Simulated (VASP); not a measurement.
Input of a VASP 6.6.1 run:

The input INCAR:

```
PREC = Accurate
ENCUT = 520
EDIFF = 1E-7
ISMEAR = 1
SIGMA = 0.1
LREAL = F
LASPH = T
NELM = 80
ALGO = Normal
ISIF = 2
LWAVE = F
LCHARG = F
LNONCOLLINEAR = T
MAGMOM = 0 0 0 0 0 0 0 0 0 0 0 0 0 0 0 0 0 0
LORBIT = 11
LSORBIT = T
GGA_COMPAT = F
LMAXMIX = 4
GGA = PE
KPAR = 4
```

File KPOINTS:

```
Automatic mesh
0
Gamma
  12 12 8
```

File POSCAR:

```
P2W                                     
1.0
    1.5761567444     -5.5677125937      0.0000000000
    1.5761567444      5.5677125937      0.0000000000
    0.0000000000      0.0000000000      4.9560510856
  P               W             
     4     2
Direct
     0.5701372618226079    0.4298627381773922    0.1171639430585423
     0.4298627381773922    0.5701372618226079    0.6171639430585423
     0.7029190471508829    0.2970809528491171    0.7995064758495034
     0.2970809528491171    0.7029190471508829    0.2995064758495035
     0.9069092116710595    0.0930907883289404    0.0003295810919559
     0.0930907883289404    0.9069092116710595    0.5003295810919559
```

Contents of KPOINTS_OPT:

```
explicit points
198
Reciprocal
 0.0000000000  0.0000000000  0.0000000000 1
 0.0300118483  0.0300118483  0.0000000000 1
 0.0600236966  0.0600236966  0.0000000000 1
 0.0900355449  0.0900355449  0.0000000000 1
 0.1200473932  0.1200473932  0.0000000000 1
 0.1500592415  0.1500592415  0.0000000000 1
[... 190 lines left out ...]
-0.5000000000  0.5000000000  0.5277028300 1
-0.5000000000  0.5000000000  0.4722971700 1
```

Potentials or basis: VASP PAW PBE potentials, release 64 (P, W_sv).

Launch:

```bash
$ cat potpaw_PBE.64/P/POTCAR potpaw_PBE.64/W_sv/POTCAR > POTCAR
$ mpirun -np 4 vasp_ncl > vasp.out
```

Problem. What does it give for the largest force?

Solution. 0.145 eV/Å.

Problem. What does it give for the pressure?

Solution. 5.8 GPa.

Forces on the atoms (eV/Å):
```
P    0.000 -0.109 -0.096
P    0.000  0.109 -0.096
P    0.000  0.043  0.080
P    0.000 -0.043  0.080
W    0.000  0.031  0.016
W    0.000 -0.031  0.016
```

The PBE band structure with spin-orbit coupling behind this (6 atoms in its input) took 23 min (wall time) on 4 MPI ranks of Intel Xeon 6975P-C (Granite Rapids). The host was shared with other jobs.
